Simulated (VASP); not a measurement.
A run of VASP 6.6.1 is set up as follows.

File INCAR:

```
PREC = Accurate ; ENCUT = 520
EDIFF = 1E-6 ; ISMEAR = 0
SIGMA = 0.1 ; LREAL = F
LASPH = T ; NELM = 100
ALGO = Normal ; ISIF = 2
LWAVE = F ; LCHARG = T
GGA = PS ; LELF = T
LVHAR = T ; NBANDS = 28
```

File KPOINTS:

```
Automatic mesh
0
Gamma
  6 6 6
```

Contents of POSCAR:

```
BeGa3
1.0
    0.0000000000      3.2901891601      3.2901891601
    3.2901891601      0.0000000000      3.2901891601
    3.2901891601      3.2901891601      0.0000000000
Be Ga
1 3
Direct
    0.5000000000      0.5000000000      0.5000000000
    0.0000000000      0.0000000000      0.0000000000
    0.2500000000      0.2500000000      0.2500000000
    0.7500000000      0.7500000000      0.7500000000
```

Potentials or basis: VASP PAW PBE potentials, release 64 (Be, Ga_d).

Command:

```console
$ cat potpaw_PBE.64/Be/POTCAR potpaw_PBE.64/Ga_d/POTCAR > POTCAR
$ mpirun -np 1 vasp_std > vasp.out
```

(1) Estimate the band gap on the k mesh.

(2) What does it give for the pressure?

## Answers

(1) none (metal or under the smearing width).

(2) -6.7 GPa.

Caveat: the PAW data sets were made with another functional, which shifts forces and pressure a little.

Timing: the PBEsol single point behind this (4 atoms in its input) took 21 s of wall time on one MPI rank of Intel Xeon 6975P-C (Granite Rapids). The host was shared with other jobs.
